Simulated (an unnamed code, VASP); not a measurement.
## FeHO2 in two plane-wave programs

Wanted: the spread between two codes on one cell, functional and k mesh. The cell is taken from a series of runs on this material, whose earlier steps may have relaxed, scaled, displaced or heated it; both programs get it as it stands.

Main program and level: unnamed code; plane waves, with VASP 6.6.1 beside it; PBE0.

In doubt: where a d or f shell is part filled, a hybrid can land on a higher state, so the values of those runs are not to be relied on.

**1. Set-up**

It takes space group Pmn2_1 (No. 31, orthorhombic). Conventional cell: a = 2.994 Å, b = 4.432 Å, c = 4.937 Å, α = 90.00°, β = 90.00°, γ = 90.00°. Nearest to Fe lie 6 O at 1.99 to 2.11 Å. Nearest to O lie 1 H at 1.05 Å and 3 Fe at 2.07 to 2.11 Å. O has 1 H at 1.47 Å and 3 Fe at 1.99 Å nearest. H has 1 O at 1.05 Å nearest. Farther neighbours and most contacts between anions are not listed.

**2. The unnamed code: single point, PBE0**

The unnamed code runs on its default PAW (the set named soft_2) files.

A single point takes one fixed geometry, so differences don't come from the geometry; what else differs is listed under the comparison.

File input.yaml:

```yaml
crystal:
  lattice:
    - [2.994, 0.0, 0.0]
    - [0.0, 4.432, 0.0]
    - [0.0, 0.0, 4.937]
  atoms:
    - { symbol: Fe, position: [0.5, 0.2693895765, 0.4952778438], spin: 4.0 }
    - { symbol: Fe, position: [0.0, 0.7306104235, -0.0047221562], spin: 4.0 }
    - { symbol: O, position: [0.5, 0.013901574, 0.8552369697] }
    - { symbol: O, position: [0.0, 0.986098426, 0.3552369697] }
    - { symbol: O, position: [0.5, 0.4841021743, 0.1414617348] }
    - { symbol: O, position: [0.0, 0.5158978257, 0.6414617348] }
    - { symbol: H, position: [0.5, 0.2045613733, 0.9810234517] }
    - { symbol: H, position: [0.0, 0.7954386267, 0.4810234517] }
magnetization:
  spin_polarized: true
kpoints:
  mp_grid: { grid: [5, 3, 3] }
scf:
  lower_state_search: "off"
  occupations: { method: fermi_dirac, width: 0.02 }
hamiltonian:
  xc: pbe0
output:
  efg:
    contact_densities: true
    quadrupole_moments_barn: { O: -0.02558, H: 0.00285783 }
  forces: false
```

Launch:

```sh
> dft run input.yaml --threads 4 --pin off --max-ram 8192MiB --backend cpu --events-out ev --progress --plain --runs-dir out
```

Numbers of over 12 decimals in the logs are rounded to 6 here.

Output:

```text
Engine: dft, x86_64-unknown-linux-gnu
Pseudopotentials: kind: paw
Pseudopotential: Fe, paw, valence charge 16, recommended cutoff 420 eV (normal), Fe.paw
Pseudopotential: O, paw, valence charge 6, recommended cutoff 420 eV (normal), O.paw
Pseudopotential: H, paw, valence charge 1, recommended cutoff 420 eV (normal), H.paw
Functional definition: PBE0
  parameter a = 0.25
  parameter kappa = 0.804
  parameter beta = 0.066725
  exchange = (1 - a)*pbe_x(kappa = kappa, mu = beta*pi^2/3) + a*exact_x
  correlation = pbe_c(beta = beta)
Crystal: 8 atoms, lattice volume = 65.511 Å³
Basis set: ecut = 420 eV, 1269 PW (Γ)
Bands: 41, of which v1, the nominal top of the filled ones, is band 29 counted from 1 (28 counted from 0)
Symmetry: 4 space group operations
Space group: Pmn21 (ITA 31), of the structure as read, at distance tolerance 4.0e-5 Å
Magnetic group: BNS 31.123 (UNI 221), of the structure as read, at distance tolerance 4.0e-5 Å
k-points: 12 of 45 (time reversal used)
Non-local potential: Fe, projectors of the file, l = 0: 3, l = 1: 2, l = 2: 3, l = 3: 1
Non-local potential: O, projectors of the file, l = 0: 2, l = 1: 2, l = 2: 1
Non-local potential: H, projectors of the file, l = 0: 2, l = 1: 1
PAW form: soft (Blöchl's): semilocal exchange-correlation on the pseudo side does not see the compensation charge
PAW frozen core: Fe, regenerated for the run's functional, and the local potential with it (the file was generated under x = pbe(κ = 0.804, μ = 0.219515), c = pbe(β = 0.066725))
PAW frozen core: O, regenerated for the run's functional, and the local potential with it (the file was generated under x = pbe(κ = 0.804, μ = 0.219515), c = pbe(β = 0.066725))
PAW one-centre angular grid: Fe, 590 points (default); XC on 64 Gauss nodes
PAW one-centre angular grid: O, 110 points (default); XC on 64 Gauss nodes
PAW one-centre angular grid: H, 110 points (default); XC on 64 Gauss nodes
Initial density: superposition of atomic densities (chi_scale 0.1, normalization cell, long waves kept (reshape's long-wave potential 0.02 eV rms))
Starting moments: Σ|m| = 8 μB on 2 of 8 sites
Initial wavefunctions: pseudopotential atomic-orbital guess
Functional: x = pbe(κ = 0.804, μ = 0.219515), c = pbe(β = 0.066725), warm-up for x = 0.75 pbe(κ = 0.804, μ = 0.219515) + 0.25 exact, c = pbe(β = 0.066725)
SCF iter   1: F=—  HF=-11268.876219 eV  |F-HF|=—  |Δ(HF+E_count)|=         —  Δρ=3.74e-1 (↑1.04e-1 ↓3.74e-1)  dr2=1.26e2  dr2_m=1.57e1  M=2.504 μB ∫|m|=2.854 μB  β_m=0.30  ethr=1.00e-1  ⟨swp⟩=5.8  Hψ=2983  notcnv=0
preconditioner: auto → Kerker (q_TF=auto, 2.673 Å⁻¹)  [metal: Δε(μ)=0.010 eV  Ē_g=13.606 eV  σ=0.020 eV  W_gap=0.12  n_scr=20 (ndim 8)  ℏωp=29.7 eV  f_vac=0.000  D(μ)=6.48/eV (n_scr^D=74)]
spin=Collinear: Kerker preconditioning applied to the charge; magnetization (m = ρ↑ − ρ↓) channel mixes plain (no charge-response kernel on spin).
SCF iter   2: F=—  HF=-11265.637957 eV  |F-HF|=—  |Δ(HF+E_count)|=    3.24e0  Δρ=1.55e-1 (↑9.60e-2 ↓1.55e-1)  dr2=2.50e1  dr2_m=2.53e0  M=9.955 μB ∫|m|=9.955 μB  β_m=0.30  ethr=1.00e-1  ⟨swp⟩=3.0  Hψ=2213  notcnv=0
preconditioner: auto → none  [insulator: Δε(μ)=0.161 eV  Ē_g=14.291 eV  σ=0.020 eV  W_gap=0.96  n_scr=20 (ndim 8)  ℏωp=29.7 eV  f_vac=0.000  D(μ)=0.11/eV (n_scr^D=0)]
SCF iter   3: F=—  HF=-11261.435994 eV  |F-HF|=—  |Δ(HF+E_count)|=    4.20e0  Δρ=8.91e-2 (↑5.30e-2 ↓8.91e-2)  dr2=8.00e0  dr2_m=9.99e-1  M=9.734 μB ∫|m|=9.734 μB  β_m=0.30  ethr=4.30e-2  ⟨swp⟩=2.0  Hψ=1968  notcnv=0
iter 4 solved again at ethr=6.29e-4 eV; its pass at ethr=1.38e-2 eV (dr2=3.65e-1 eV) is discarded
SCF iter   4: F=—  HF=-11260.657400 eV  |F-HF|=—  |Δ(HF+E_count)|=   7.79e-1  Δρ=3.82e-2 (↑2.90e-2 ↓3.82e-2)  dr2=3.69e-1  dr2_m=4.95e-1  M=7.759 μB ∫|m|=7.760 μB  β_m=0.30  ethr=6.29e-4  ⟨swp⟩=4.8  Hψ=4438  notcnv=0  defer=16
Mixer restart at iter 4: flushing history
spin-set hold released at iteration 4 (the charge has settled, or the pull on large starting moments outlasts its swing): the magnetisation degrees of freedom join the quasi-Newton model from the next iteration; the mixer history was flushed
SCF iter   5: F=—  HF=-11260.791745 eV  |F-HF|=—  |Δ(HF+E_count)|=   1.34e-1  Δρ=1.94e-2 (↑1.94e-2 ↓1.92e-2)  dr2=6.02e-1  dr2_m=6.30e-2  M=8.582 μB ∫|m|=8.582 μB  β_m=0.28  ethr=6.29e-4  ⟨swp⟩=3.7  Hψ=2295  notcnv=0  defer=11
SCF iter   6: F=—  HF=-11260.803121 eV  |F-HF|=—  |Δ(HF+E_count)|=   1.14e-2  Δρ=3.40e-2 (↑2.03e-2 ↓3.40e-2)  dr2=3.35e-1  dr2_m=3.56e-1  M=7.652 μB ∫|m|=7.653 μB  β_m=0.07  ethr=6.29e-4  ⟨swp⟩=3.1  Hψ=2278  notcnv=0
SCF iter   7: F=—  HF=-11260.793923 eV  |F-HF|=—  |Δ(HF+E_count)|=   9.20e-3  Δρ=1.38e-2 (↑1.38e-2 ↓1.13e-2)  dr2=3.32e-2  dr2_m=7.27e-2  M=8.046 μB ∫|m|=8.046 μB  β_m=0.12  ethr=5.78e-4  ⟨swp⟩=2.0  Hψ=1968  notcnv=0
[...]
SCF iter   3: F=—  HF=-11260.734061 eV  |F-HF|=—  |Δ(HF+E_count)|=   9.36e-5  Δρ=3.07e-4 (↑2.06e-4 ↓3.07e-4)  dr2=1.22e-3  dr2_m=2.96e-5  M=10.000 μB ∫|m|=10.019 μB  β_m=0.52  ethr=1.93e-7  ⟨swp⟩=3.0  Hψ=2099  notcnv=0
[...]
SCF 4 stopped early in 4 iterations: F = -11260.739566 eV  dr2 = 2.76e-4
  greatest PAW one-centre occupation: 1.004 electrons in one spin orbital (limit 2), on the Fe atom at site 0 (counted from 0), in its partial waves of l = 1
[...]
SCF iter   6: F=—  HF=-11260.740092 eV  |F-HF|=—  |Δ(HF+E_count)|=   2.43e-8  Δρ=1.02e-5 (↑1.02e-5 ↓2.61e-6)  dr2=2.08e-6  dr2_m=1.56e-8  M=10.000 μB ∫|m|=10.020 μB  β_m=0.89  ethr=3.98e-10  ⟨swp⟩=2.2  Hψ=1765  notcnv=0
SCF iter   7: F=—  HF=-11260.740101 eV  |F-HF|=—  |Δ(HF+E_count)|=   8.72e-6  Δρ=4.71e-5 (↑1.09e-5 ↓4.71e-5)  dr2=2.89e-7  dr2_m=4.41e-7  M=10.000 μB ∫|m|=10.020 μB  β_m=0.89  ethr=8.08e-11  ⟨swp⟩=5.0  Hψ=3408  notcnv=0  defer=1
SCF iter   8: F=-11260.740101 eV  HF=-11260.740101 eV  |F-HF|=5.55e-9  |Δ(HF+E_count)|=   1.64e-7  Δρ=2.33e-6 (↑2.33e-6 ↓2.12e-6)  dr2=1.49e-8  dr2_m=7.30e-10  M=10.000 μB ∫|m|=10.020 μB  ethr=8.08e-11  ⟨swp⟩=3.8  Hψ=2409  notcnv=0
SCF 5 converged in 8 iterations: F = -11260.740101 eV  dr2 = 1.49e-8
hybrid outer 4: dexx = +1.095e-4 eV, tail = 2.82e-6 eV, magnetization grown 1.0066 times (not accepted), Δε = 1.48e-2 eV (about 1.76e-3 eV left of the loop's levels)
Frozen-core exchange: fock
SCF iter   1: F=—  HF=-11260.740100 eV  |F-HF|=—  |Δ(HF+E_count)|=         —  Δρ=3.28e-6 (↑1.61e-6 ↓3.28e-6)  dr2=7.73e-9  dr2_m=2.26e-9  M=10.000 μB ∫|m|=10.020 μB  β_m=0.30  ethr=2.55e-9  ⟨swp⟩=7.4  Hψ=2575  notcnv=0
preconditioner: auto → none  [insulator: Δε(μ)=3.312 eV  Ē_g=17.446 eV  σ=0.020 eV  W_gap=1.00  n_scr=20 (ndim 8)  ℏωp=29.7 eV  f_vac=0.025  D(μ)=0.00/eV (n_scr^D=0)]
SCF iter   2: F=-11260.740100 eV  HF=-11260.740100 eV  |F-HF|=8.79e-10  |Δ(HF+E_count)|=  4.47e-10  Δρ=1.61e-6 (↑1.25e-6 ↓1.61e-6)  dr2=2.25e-9  dr2_m=7.97e-10  M=10.000 μB ∫|m|=10.020 μB  ethr=1.00e-11  ⟨swp⟩=3.4  Hψ=2317  notcnv=0
SCF 6 converged in 2 iterations: F = -11260.740100 eV  dr2 = 2.25e-9
hybrid outer 5: dexx = +6.718e-9 eV, tail = 6.86e-9 eV, Δε = 1.24e-4 eV (about 2.77e-5 eV left of the loop's levels)
this state was not tested for a lower state beside it, because the functional holds exact exchange (a hybrid, or Hartree-Fock), whose exchange loop this test does not read (fock_operator); the stability check (scf.self_checks: high) cannot read this state: a pseudopotential is PAW: the check reads norm-conserving sets alone
hybrid SCF converged: 5 outer / 33 inner (+27 warm-up), last move |dexx| = 6.72e-9 eV, tail = 6.86e-9 eV
Magnetization: 10.0000 μB (34.0000 up, 24.0000 down)
Absolute magnetization: 10.0197 μB (∫|ρ↑−ρ↓|, with the PAW one-centre terms)
Spin contamination: 0.0124 ħ² per cell (⟨S²⟩ above its minimum at these occupations)
Per-site moments (μB) at R_I (Å): [(4.071656, 0.820396), (4.071656, 0.820396), (0.119477, 0.432571), (0.119477, 0.432571), (0.289651, 0.606576), (0.289651, 0.606576), (0.00161737, 0.432571), (0.00161737, 0.432571)]
Free energy (F): -11260.740100 eV
Frozen-core exchange: fock
Harris-Foulkes:  -11260.740100 eV  (|F-HF|=8.79e-10)
Internal energy: -11260.740100 eV  (E = F + TS)
E sigma→0 (E₀):  -11260.740100 eV
Fermi energy:    9.486186 eV
--- Per-component energies (eV) ---
  E_band       = -936.913901
  E_kinetic    = 1398.027448
  E_local      = -6710.954382  (includes V_loc(G=0)·N_el)
  E_nonlocal   = 646.168391
  E_hartree    = 2672.079711
  E_xc         = -417.867079
  E_vxc        = -535.037599  (∫ρ·V_xc dr)
  E_exx        = -257.893814  (= α·E_x^exact, valence–valence)
  E_paw        = -3235.102050  (= ΣΔE_a)
  E_vpaw       = -563.498740  (= ΣTr[D̂ρ^β])
  E_aug_tail   = 0.009128  (compensation charges beyond the density's cutoff)
  E_ewald      = -5354.690785
  E_core_change = -0.516670  (= ΣΔE_core)
  E_smearing   = -0.000000  (= −TS)
  E_closure    = -0.000000  (closes the sum)
  Σ components = -11260.740100   (vs F -11260.740100, Δ=0.00e0)
--- PAW observables at the nuclei: V_zz in 10²¹ V/m², potentials from the cell's mean, atoms counted from 1 ---
  atom   1  Fe V_zz =    -1.454099   η = 0.4871   by run symmetry: allowed
            electrostatic potential = -3201.298393 V   contact ρ = 100472.011445 e/Å³   contact ρ_s (e/Å³): all electrons -5.286081, valence +6.152382
  atom   2  Fe V_zz =    -1.454099   η = 0.4871   by run symmetry: allowed
            electrostatic potential = -3201.298393 V   contact ρ = 100472.011445 e/Å³   contact ρ_s (e/Å³): all electrons -5.286081, valence +6.152382
  atom   3  O  V_zz =    +5.315359   η = 0.4839   by run symmetry: allowed   C_q = -3.2877 MHz
            electrostatic potential = -623.767502 V   contact ρ = 2152.047208 e/Å³   contact ρ_s (e/Å³): all electrons +1.809708, valence +2.168356
  atom   4  O  V_zz =    +5.315359   η = 0.4839   by run symmetry: allowed   C_q = -3.2877 MHz
            electrostatic potential = -623.767502 V   contact ρ = 2152.047208 e/Å³   contact ρ_s (e/Å³): all electrons +1.809708, valence +2.168356
  atom   5  O  V_zz =    +2.230173   η = 0.8588   by run symmetry: allowed   C_q = -1.3794 MHz
            electrostatic potential = -624.354603 V   contact ρ = 2152.719068 e/Å³   contact ρ_s (e/Å³): all electrons +2.077655, valence +2.643758
  atom   6  O  V_zz =    +2.230173   η = 0.8588   by run symmetry: allowed   C_q = -1.3794 MHz
            electrostatic potential = -624.354603 V   contact ρ = 2152.719068 e/Å³   contact ρ_s (e/Å³): all electrons +2.077655, valence +2.643758
  atom   7  H  V_zz =    +1.579063   η = 0.1136   by run symmetry: allowed   C_q = +0.1091 MHz
            electrostatic potential = -41.583926 V   contact ρ = 2.459762 e/Å³   contact ρ_s (e/Å³): all electrons -0.003956, valence -0.003973
  atom   8  H  V_zz =    +1.579063   η = 0.1136   by run symmetry: allowed   C_q = +0.1091 MHz
            electrostatic potential = -41.583926 V   contact ρ = 2.459762 e/Å³   contact ρ_s (e/Å³): all electrons -0.003956, valence -0.003973
--- Band table (eV; the first three rows and the last of 24) ---
  k-point 0 ↑: bands = [... 25 lower, 3.8844, 4.1704, 4.2259, 5.7562, 6.1895, 6.2787, 7.5397, 7.5731, ... 2 higher]
  k-point 1 ↑: bands = [... 25 lower, 4.1061, 4.6679, 4.7065, 5.4757, 5.6489, 6.3186, 7.0114, 7.4952, ... 2 higher]
  k-point 2 ↑: bands = [... 25 lower, 3.6708, 4.8866, 5.4181, 5.7496, 5.9473, 6.3862, 7.1442, 7.4315, ... 2 higher]
  k-point 11 ↓: bands = [... 25 lower, 11.5786, 12.0243, 12.0463, 12.3150, 12.4321, 12.8882, 13.4352, 13.6179, ... 2 higher]
  guard bands above this table: 6 of the run's 41 bands. The solve was not asked for them (output.publish_guard_bands: true or output.eigenvalues: true publishes all)
```

Run time: 1.9 min. Hardware: 4 threads of Intel Xeon at 2.80GHz (Skylake/Cascade Lake), shared host; peak memory 1 GiB.

In the SCF lines HF is the Harris–Foulkes energy and dr2 the Hartree energy of the density residual, in eV; the loop may stop once dr2 is under the threshold and the program's other checks hold. Hψ counts applications of the Hamiltonian.

[end of part 1 of 2]

[Lines on the potential files, build, host, timing and source positions are cut from VASP's logs without a mark.]

[Logs are printed without paths, hosts, clocks, repeated set-up lines and the standing remarks that a program may print on its own settings, such as how far it seeks lower states.]

[Hosts, paths, dates, database ids (printed as entryN), source tags and the programs' standing remarks are cut or masked in the printed files.]

[VASP runs that did not converge can be left out without a line of their own.]
